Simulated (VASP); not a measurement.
# Na3Ca (Fm-3m) in VASP: further runs

The runs below take Na3Ca through single point, relaxation of cell and atoms, with LDA.

Program: VASP 6.6.1. These are calculated values, not measurements. Logs are shortened: lines on timing, memory, paths and dates and some standing lists are left out, and cuts for length are marked.

## 1. The cell of the first run

The structure is cubic, space group Fm-3m (No. 225). Conventional cell: a = 8.215 Å, b = 8.215 Å, c = 8.215 Å, α = 90.00°, β = 90.00°, γ = 90.00°. Within 4.7 Å of Na (site symmetry -43m) lie 10 Na at 3.56 to 4.11 Å and 4 Ca at 3.56 Å. Na (site symmetry m-3m) has 8 Na at 3.56 Å and 6 Ca at 4.11 Å within 4.7 Å. Ca (site symmetry m-3m) has 14 Na at 3.56 to 4.11 Å within 4.7 Å.

## 2. Single point, LDA

INCAR

```
PREC = Accurate ; ENCUT = 520
EDIFF = 1E-6 ; ISMEAR = 0
SIGMA = 0.1 ; LREAL = F
LASPH = T ; NELM = 80
ALGO = Normal ; ISIF = 2
LWAVE = F ; LCHARG = F
NBANDS = 24
```

KPOINTS

```
Automatic mesh
0
Gamma
  8 8 8
```

POSCAR

```
Na3Ca
1.0
   -4.1076637683      0.0000000000      4.1076637683
    0.0000000000      4.1076637683      4.1076637683
   -4.1076637683      4.1076637683      0.0000000000
Na Ca
3 1
Direct
    0.7500000000      0.7500000000      0.7500000000
    0.2500000000      0.2500000000      0.2500000000
    0.5000000000      0.5000000000      0.5000000000
    0.0000000000      0.0000000000      0.0000000000
```

Potentials or basis: VASP PAW LDA potentials, release 64 (Na_pv, Ca_sv).

Started as:

```console
$ cat potpaw_LDA.64/Na_pv/POTCAR potpaw_LDA.64/Ca_sv/POTCAR > POTCAR
$ mpirun -np 1 vasp_std > vasp.out
```

OUTCAR:

```text
PREC = Accurate
   ENCUT = 520
   EDIFF = 1E-6
   ISMEAR = 0
   LREAL = F
   LASPH = T
   NELM = 80
   ISIF = 2

 ion  position               nearest neighbor table
   1  0.750  0.750  0.750-
   2  0.250  0.250  0.250-
   3  0.500  0.500  0.500-
   4  0.000  0.000  0.000-

  LATTYP: Found a face centered cubic cell.
 ALAT       =     8.2153275366

  Lattice vectors:

 A1 = (  -4.1076637683,   0.0000000000,   4.1076637683)
 A2 = (   0.0000000000,   4.1076637683,   4.1076637683)
 A3 = (  -4.1076637683,   4.1076637683,   0.0000000000)

Analysis of symmetry for initial positions (statically):
=====================================================================
 Subroutine PRICEL returns:
 Original cell was already a primitive cell.

 Routine SETGRP: Setting up the symmetry group for a
 face centered cubic supercell.

 Subroutine GETGRP returns: Found 48 space group operations
 (whereof 48 operations were pure point group operations)
 out of a pool of 48 trial point group operations.

The static configuration has the point symmetry O_h .

Analysis of symmetry for dynamics (positions and initial velocities):
=====================================================================
 Subroutine PRICEL returns:
 Original cell was already a primitive cell.

 Routine SETGRP: Setting up the symmetry group for a
 face centered cubic supercell.

 Subroutine GETGRP returns: Found 48 space group operations
 (whereof 48 operations were pure point group operations)
 out of a pool of 48 trial point group operations.

The dynamic configuration has the point symmetry O_h .

 Subroutine INISYM returns: Found 48 space group operations
 (whereof 48 operations are pure point group operations),
 and found     1 'primitive' translations

----------------------------------------------------------------------------------------

                                     Primitive cell

  volume of cell :     138.6164

  direct lattice vectors                    reciprocal lattice vectors
    -4.107663768  0.000000000  4.107663768    -0.121723692 -0.121723692  0.121723692
     0.000000000  4.107663768  4.107663768     0.121723692  0.121723692  0.121723692
    -4.107663768  4.107663768  0.000000000    -0.121723692  0.121723692 -0.121723692

  length of vectors
     5.809113811  5.809113811  5.809113811     0.210831619  0.210831619  0.210831619

  position of ions in fractional coordinates (direct lattice)
     0.750000000  0.750000000  0.750000000
     0.250000000  0.250000000  0.250000000
     0.500000000  0.500000000  0.500000000
     0.000000000  0.000000000  0.000000000

  ion indices of the primitive-cell ions
   primitive index   ion index
                 1           1
                 2           2
                 3           3
                 4           4

----------------------------------------------------------------------------------------

 KPOINTS: Automatic mesh

Automatic generation of k-mesh.
 Grid dimensions read from file:
 generate k-points for:    8    8    8

 Generating k-lattice:

  Cartesian coordinates                     Fractional coordinates (reciprocal lattice)
    -0.015215462 -0.015215462  0.015215462     0.125000000  0.000000000  0.000000000
     0.015215462  0.015215462  0.015215462     0.000000000  0.125000000  0.000000000
    -0.015215462  0.015215462 -0.015215462     0.000000000  0.000000000  0.125000000

  Length of vectors
     0.026353952  0.026353952  0.026353952

  Shift w.r.t. Gamma in fractional coordinates (k-lattice)
     0.000000000  0.000000000  0.000000000

 Subroutine IBZKPT returns following result:
 ===========================================

 Found     29 irreducible k-points:

 Following reciprocal coordinates:
            Coordinates               Weight
  0.000000  0.000000  0.000000      1.000000
  0.125000  0.000000  0.000000      8.000000
  0.250000  0.000000  0.000000      8.000000
  0.375000  0.000000  0.000000      8.000000
  0.500000  0.000000  0.000000      4.000000
  0.125000  0.125000  0.000000      6.000000
[... 16 lines left out ...]
  0.500000  0.250000  0.125000     48.000000
 -0.375000  0.250000  0.125000     24.000000
 [... further k-points ...]
   k-points           NKPTS =     29   k-points in BZ     NKDIM =     29   number of bands    NBANDS=     24
   number of dos      NEDOS =    301   number of ions     NIONS =      4
   total plane-waves  NPLWV = 110592
   dimension x,y,z NGX =    48 NGY =   48 NGZ =   48
   dimension x,y,z NGXF=    96 NGYF=   96 NGZF=   96
   ions per type =               3   1
   NGX,Y,Z   is equivalent  to a cutoff of  13.74, 13.74, 13.74 a.u.
   NGXF,Y,Z  is equivalent  to a cutoff of  27.47, 27.47, 27.47 a.u.
 SYSTEM =  unknown system
   PREC   = accura    normal or accurate (medium, high low for compatibility)
   ISTART =      0    job   : 0-new  1-cont  2-samecut
   ICHARG =      2    charge: 1-file 2-atom 10-const
   ISPIN  =      1    spin polarized calculation?
   LNONCOLLINEAR =      F non collinear calculations
   LSORBIT =      F    spin-orbit coupling
   LASPH  =      T    aspherical Exc in radial PAW
   ENCUT  =  520.0 eV  38.22 Ry    6.18 a.u.  10.80 10.80 10.80*2*pi/ulx,y,z
   NELM   =     80;   NELMIN=  2; NELMDL= -5     # of ELM steps
   EDIFF  = 0.1E-05   stopping-criterion for ELM
   LREAL  =      F    real-space projection
   EDIFFG = 0.1E-04   stopping-criterion for IOM
   NSW    =      0    number of steps for IOM
   IBRION =     -1    ionic relax: 0-MD 1-quasi-New 2-CG
   NFREE  =      0    steps in history (QN), initial steepest desc. (CG)
   ISIF   =      2    stress and relaxation
   ISYM   =      2    0-nonsym 1-usesym 2-fastsym
   POTIM  = 0.5000    time-step for ionic-motion
   TEBEG  =    0.0;   TEEND  =   0.0 temperature during run
   PSTRESS=    0.0 pullay stress
   NELECT =      31.0000    total number of electrons
   NUPDOWN=      -1.0000    fix difference up-down
   EMIN   =  10.00;   EMAX   =-10.00  energy-range for DOS
   EFERMI =   0.00;   METHOD = LEGACY
   ISMEAR =     0;   SIGMA  =   0.10  broadening in eV -4-tet -1-fermi 0-gaus
   EFERMI_NEDOS =   21; number of points for ismear=-14 and -15
   IALGO  =     38    algorithm
   IMIX   =      4    mixing-type and parameters
     AMIX     =   0.40;   BMIX     =  1.00
     AMIX_MAG =   1.60;   BMIX_MAG =  1.00
  volume/ion in A,a.u.               =      34.65       233.86
  Fermi-wavevector in a.u.,A,eV,Ry     =   0.993704  1.877829 13.435049  0.987448
  Thomas-Fermi vector in A             =   2.125605
   LORBIT       =      0    0 simple, 1 ext, 2 COOP (PROOUT), +10 PAW based schemes
   GGA     = CA    functional components
   LHFCALC =     F    Hartree Fock is set to
   AEXX    =    0.0000 exact exchange contribution
   IVDW    =     0    specifies the selected vdW correction
   LEPSILON=     F    determine dielectric tensor
   LRPA    =     F    only Hartree local field effects (RPA)
 non-spin polarized calculation
 Gauss-broadening in eV      SIGMA  =   0.10
  energy-cutoff  :      520.00
  volume of cell :      138.62
 maximum number of plane-waves:      3750
 NGX is ok and might be reduce to    48
   NGX = 21   NGY = 21   NGZ = 21

 number of electron      31.0000000 magnetization

 Free energy of the ion-electron system (eV)
  ---------------------------------------------------
  ext. energy  EPLUGINS =         0.00000000
  ---------------------------------------------------
  free energy    TOTEN  =        -6.23856515 eV

  energy without entropy =       -6.22633655  energy(sigma->0) =       -6.23245085

 E-fermi :   0.9350     XC(G=0):  -7.4054

 val. band max:        0.9023651432   @ k =   0.3750   0.2500   0.1250
 cond. band min:       0.9652442412   @ k =   0.5000   0.2500   0.1250
 fundamental gap:      0.0628790980
 Fermi energy:         0.9350445819

 k-point     1 :       0.0000    0.0000    0.0000
  band No.  band energies     occupation
      1     -41.2966      2.00000
      2     -23.6414      2.00000
      3     -23.6414      2.00000
      4     -23.6414      2.00000
      5     -23.6291      2.00000
      6     -23.6291      2.00000
[... 16 lines left out ...]
     23       5.3178      0.00000
     24       5.7034      0.00000

 k-point     2 :       0.1250    0.0000    0.0000
  band No.  band energies     occupation
      1     -41.2966      2.00000
      2     -23.6420      2.00000
      3     -23.6420      2.00000
      4     -23.6419      2.00000
      5     -23.6287      2.00000
      6     -23.6287      2.00000
[... 16 lines left out ...]
     23       5.2080      0.00000
     24       5.6571      0.00000

 k-point     3 :       0.2500    0.0000    0.0000
  band No.  band energies     occupation
      1     -41.2966      2.00000
      2     -23.6432      2.00000
      3     -23.6432      2.00000
      4     -23.6426      2.00000
      5     -23.6279      2.00000
      6     -23.6279      2.00000
[... 16 lines left out ...]
     23       4.7555      0.00000
     24       5.4699      0.00000

 k-point     4 :       0.3750    0.0000    0.0000
  band No.  band energies     occupation
      1     -41.2966      2.00000
      2     -23.6443      2.00000
      3     -23.6443      2.00000
      4     -23.6422      2.00000
      5     -23.6272      2.00000
      6     -23.6272      2.00000
[... 16 lines left out ...]
     23       4.3644      0.00000
     24       5.4643      0.00000

 k-point     5 :       0.5000    0.0000    0.0000
  band No.  band energies     occupation
      1     -41.2966      2.00000
      2     -23.6447      2.00000
      3     -23.6447      2.00000
      4     -23.6414      2.00000
      5     -23.6270      2.00000
      6     -23.6270      2.00000
[... 451 lines left out ...]
 k-point    22 :       0.3750    0.2500    0.1250
  band No.  band energies     occupation
      1     -41.2966      2.00000
      2     -23.6455      2.00000
      3     -23.6450      2.00000
      4     -23.6413      2.00000
      5     -23.6262      2.00000
      6     -23.6256      2.00000
[... 16 lines left out ...]
     23       4.6235      0.00000
     24       5.4358      0.00000

 k-point    23 :       0.5000    0.2500    0.1250
  band No.  band energies     occupation
      1     -41.2966      2.00000
      2     -23.6465      2.00000
      3     -23.6447      2.00000
      4     -23.6421      2.00000
      5     -23.6271      2.00000
      6     -23.6251      2.00000
[... 16 lines left out ...]
     23       4.6189      0.00000
     24       5.5954      0.00000

 k-point    24 :      -0.3750    0.2500    0.1250
  band No.  band energies     occupation
      1     -41.2966      2.00000
      2     -23.6469      2.00000
      3     -23.6441      2.00000
      4     -23.6425      2.00000
      5     -23.6289      2.00000
      6     -23.6247      2.00000
[... 16 lines left out ...]
     23       4.6014      0.00000
     24       5.5927      0.00000

 [... further k-points ...]

------------------------ aborting loop because EDIFF is reached ----------------------------------------

  FORCE on cell =-STRESS in cart. coord.  units (eV):
  Direction    XX          YY          ZZ          XY          YZ          ZX
  --------------------------------------------------------------------------------------
  -------------------------------------------------------------------------------------
  Total       -0.0223682     -0.0223682     -0.0223682      0.0000000      0.0000000      0.0000000
  in kB       -0.2585397     -0.2585397     -0.2585397      0.0000000      0.0000000      0.0000000
  external PRESSURE =      -0.2585397 kB  Pullay stress =       0.0000000 kB

 VOLUME and BASIS-vectors are now :
 -----------------------------------------------------------------------------
  energy-cutoff  :      520.00
  volume of cell :      138.62
      direct lattice vectors                 reciprocal lattice vectors
    -4.107663768  0.000000000  4.107663768    -0.121723692 -0.121723692  0.121723692
     0.000000000  4.107663768  4.107663768     0.121723692  0.121723692  0.121723692
    -4.107663768  4.107663768  0.000000000    -0.121723692  0.121723692 -0.121723692

 POSITION                                       TOTAL-FORCE (eV/Angst)
 -----------------------------------------------------------------------------------
     -6.16150      6.16150      6.16150        -0.000000     -0.000000     -0.000000
     -2.05383      2.05383      2.05383        -0.000000      0.000000      0.000000
     -4.10766      4.10766      4.10766         0.000000      0.000000     -0.000000
      0.00000      0.00000      0.00000         0.000000      0.000000      0.000000
 -----------------------------------------------------------------------------------
    total drift:                                0.000000     -0.000000      0.000000

  FREE ENERGIE OF THE ION-ELECTRON SYSTEM (eV)
  ---------------------------------------------------
  free  energy   TOTEN  =        -6.2385651483 eV

  energy  without entropy=       -6.2263365532  energy(sigma->0) =       -6.23245085
```

Wall time 77 s (1 thread of Intel Xeon 6975P-C (Granite Rapids), shared host); peak memory 0.3 GiB.

Results:

```yaml
Free_energy: -6.2386 eV
Pressure: 0.0 GPa
Band_gap_on_the_k_mesh: zero (an odd number of electrons rules out a gap without spin polarisation)
```

## 3. Relaxation of cell and atoms, LDA

INCAR

```
SYSTEM = Na3Ca
PREC     = Accurate       ! precision mode
ENCUT    = 600            ! plane-wave cutoff, eV
EDIFF    = 1E-6           ! SCF threshold, eV
ISMEAR   = 0              ! smearing method
SIGMA    = 0.1            ! smearing width, eV
LREAL    = .False.        ! projectors in reciprocal space
LASPH    = .True.         ! aspherical terms in the spheres
NELM     = 80             ! most SCF steps
ALGO     = Fast           ! electronic algorithm
ISIF     = 3              ! what is computed and relaxed
LWAVE    = .False.        ! write WAVECAR
LCHARG   = .False.        ! write CHGCAR
GGA      = CA             ! functional
IBRION   = 2              ! ionic algorithm
NSW      = 100            ! ionic steps
EDIFFG   = -0.005         ! ionic threshold
```

KPOINTS

```
regular mesh
0
Gamma
  8 8 8
  0 0 0
```

POSCAR is that of step 2.

Potentials or basis: VASP PAW LDA potentials, release 64 (Na_pv, Ca_sv).

Started as:

```console
$ cat potpaw_LDA.64/Na_pv/POTCAR potpaw_LDA.64/Ca_sv/POTCAR > POTCAR
$ mpirun -np 1 vasp_std > vasp.out
```

OUTCAR:

```text
SYSTEM = Na3Ca
   PREC = Accurate
   ENCUT = 600
   EDIFF = 1E-6
   ISMEAR = 0
   LREAL = .False.
   LASPH = .True.
   NELM = 80
   ISIF = 3
   GGA = CA
   IBRION = 2
   NSW = 100
   EDIFFG = -0.005

 ion  position               nearest neighbor table
   1  0.750  0.750  0.750-
   2  0.250  0.250  0.250-
   3  0.500  0.500  0.500-
   4  0.000  0.000  0.000-

  LATTYP: Found a face centered cubic cell.
[... 727 lines left out ...]

  FORCE on cell =-STRESS in cart. coord.  units (eV):
  Direction    XX          YY          ZZ          XY          YZ          ZX
  --------------------------------------------------------------------------------------
  -------------------------------------------------------------------------------------
  Total       -0.0168200     -0.0168200     -0.0168200      0.0000000      0.0000000     -0.0000000
  in kB       -0.1944112     -0.1944112     -0.1944112      0.0000000      0.0000000     -0.0000000
  external PRESSURE =      -0.1944112 kB  Pullay stress =       0.0000000 kB

 VOLUME and BASIS-vectors are now :
 -----------------------------------------------------------------------------
  energy-cutoff  :      600.00
  volume of cell :      138.62
      direct lattice vectors                 reciprocal lattice vectors
    -4.107663768  0.000000000  4.107663768    -0.121723692 -0.121723692  0.121723692
     0.000000000  4.107663768  4.107663768     0.121723692  0.121723692  0.121723692
    -4.107663768  4.107663768  0.000000000    -0.121723692  0.121723692 -0.121723692

 POSITION                                       TOTAL-FORCE (eV/Angst)
 -----------------------------------------------------------------------------------
     -6.16150      6.16150      6.16150        -0.000000      0.000000      0.000000
     -2.05383      2.05383      2.05383         0.000000     -0.000000     -0.000000
     -4.10766      4.10766      4.10766         0.000000      0.000000      0.000000
      0.00000      0.00000      0.00000        -0.000000      0.000000      0.000000
 -----------------------------------------------------------------------------------
    total drift:                                0.000000     -0.000000      0.000000

  FREE ENERGIE OF THE ION-ELECTRON SYSTEM (eV)
  ---------------------------------------------------
  free  energy   TOTEN  =        -6.2386553750 eV

  energy  without entropy=       -6.2264277422  energy(sigma->0) =       -6.23254156

 reached required accuracy - stopping structural energy minimisation
```

OSZICAR:

```text
N       E                     dE             d eps       ncg     rms          rms(c)
DAV:   1     0.289335494123E+03    0.28934E+03   -0.16813E+04  1102   0.173E+03
DAV:   2     0.794721852851E+01   -0.28139E+03   -0.27789E+03  1108   0.448E+02
DAV:   3    -0.508628982850E+01   -0.13034E+02   -0.12343E+02  1394   0.121E+02
[... 15 lines left out ...]
RMM:  19    -0.623864908137E+01   -0.28137E-05   -0.30332E-05  1074   0.214E-02    0.436E-03
RMM:  20    -0.623865157372E+01   -0.24923E-05   -0.25928E-05   958   0.162E-02    0.290E-03
RMM:  21    -0.623865309259E+01   -0.15189E-05   -0.15921E-05   973   0.154E-02    0.797E-04
RMM:  22    -0.623865445253E+01   -0.13599E-05   -0.13895E-05   913   0.119E-02    0.956E-04
RMM:  23    -0.623865537502E+01   -0.92249E-06   -0.96222E-06   783   0.102E-02
   1 F= -.62386554E+01 E0= -.62325416E+01  d E =-.623866E+01
```

CONTCAR:

```text
Na3Ca
   1.00000000000000
    -4.1076637683000001    0.0000000000000000    4.1076637683000001
     0.0000000000000000    4.1076637683000001    4.1076637683000001
    -4.1076637683000001    4.1076637683000001    0.0000000000000000
  Na              Ca
     3     1
Direct
     0.7500000000000000    0.7500000000000000    0.7500000000000000
     0.2500000000000000    0.2500000000000000    0.2500000000000000
     0.5000000000000000    0.5000000000000000    0.5000000000000000
     0.0000000000000000    0.0000000000000000    0.0000000000000000

  0.00000000E+00  0.00000000E+00  0.00000000E+00
  0.00000000E+00  0.00000000E+00  0.00000000E+00
  0.00000000E+00  0.00000000E+00  0.00000000E+00
  0.00000000E+00  0.00000000E+00  0.00000000E+00
```

It took 2.1 min on 1 thread of Intel Xeon 6975P-C (Granite Rapids), shared host; peak memory 0.3 GiB.

Results:

```
Free energy             : -6.2387 eV
Pressure after relaxing : 0.0 GPa
Band gap on the k mesh  : zero (an odd number of electrons rules out a gap without spin polarisation)
```

Final structure:
```cif
data_structure
_symmetry_space_group_name_H-M 'P 1'
_symmetry_Int_Tables_number 1
_cell_length_a 5.8091
_cell_length_b 5.8091
_cell_length_c 5.8091
_cell_angle_alpha 60.000
_cell_angle_beta 60.000
_cell_angle_gamma 60.000
_cell_volume 138.62
loop_
_atom_site_label
_atom_site_type_symbol
_atom_site_fract_x
_atom_site_fract_y
_atom_site_fract_z
_atom_site_occupancy
Na1 Na 0.75000 0.75000 0.75000 1
Na2 Na 0.25000 0.25000 0.25000 1
Na3 Na 0.50000 0.50000 0.50000 1
Ca1 Ca 0.00000 0.00000 0.00000 1
```

Caveat: the relaxation stopped at its first step, so nothing moved.

The gap in the log of VASP goes by the Fermi energy; the results here count the filled bands.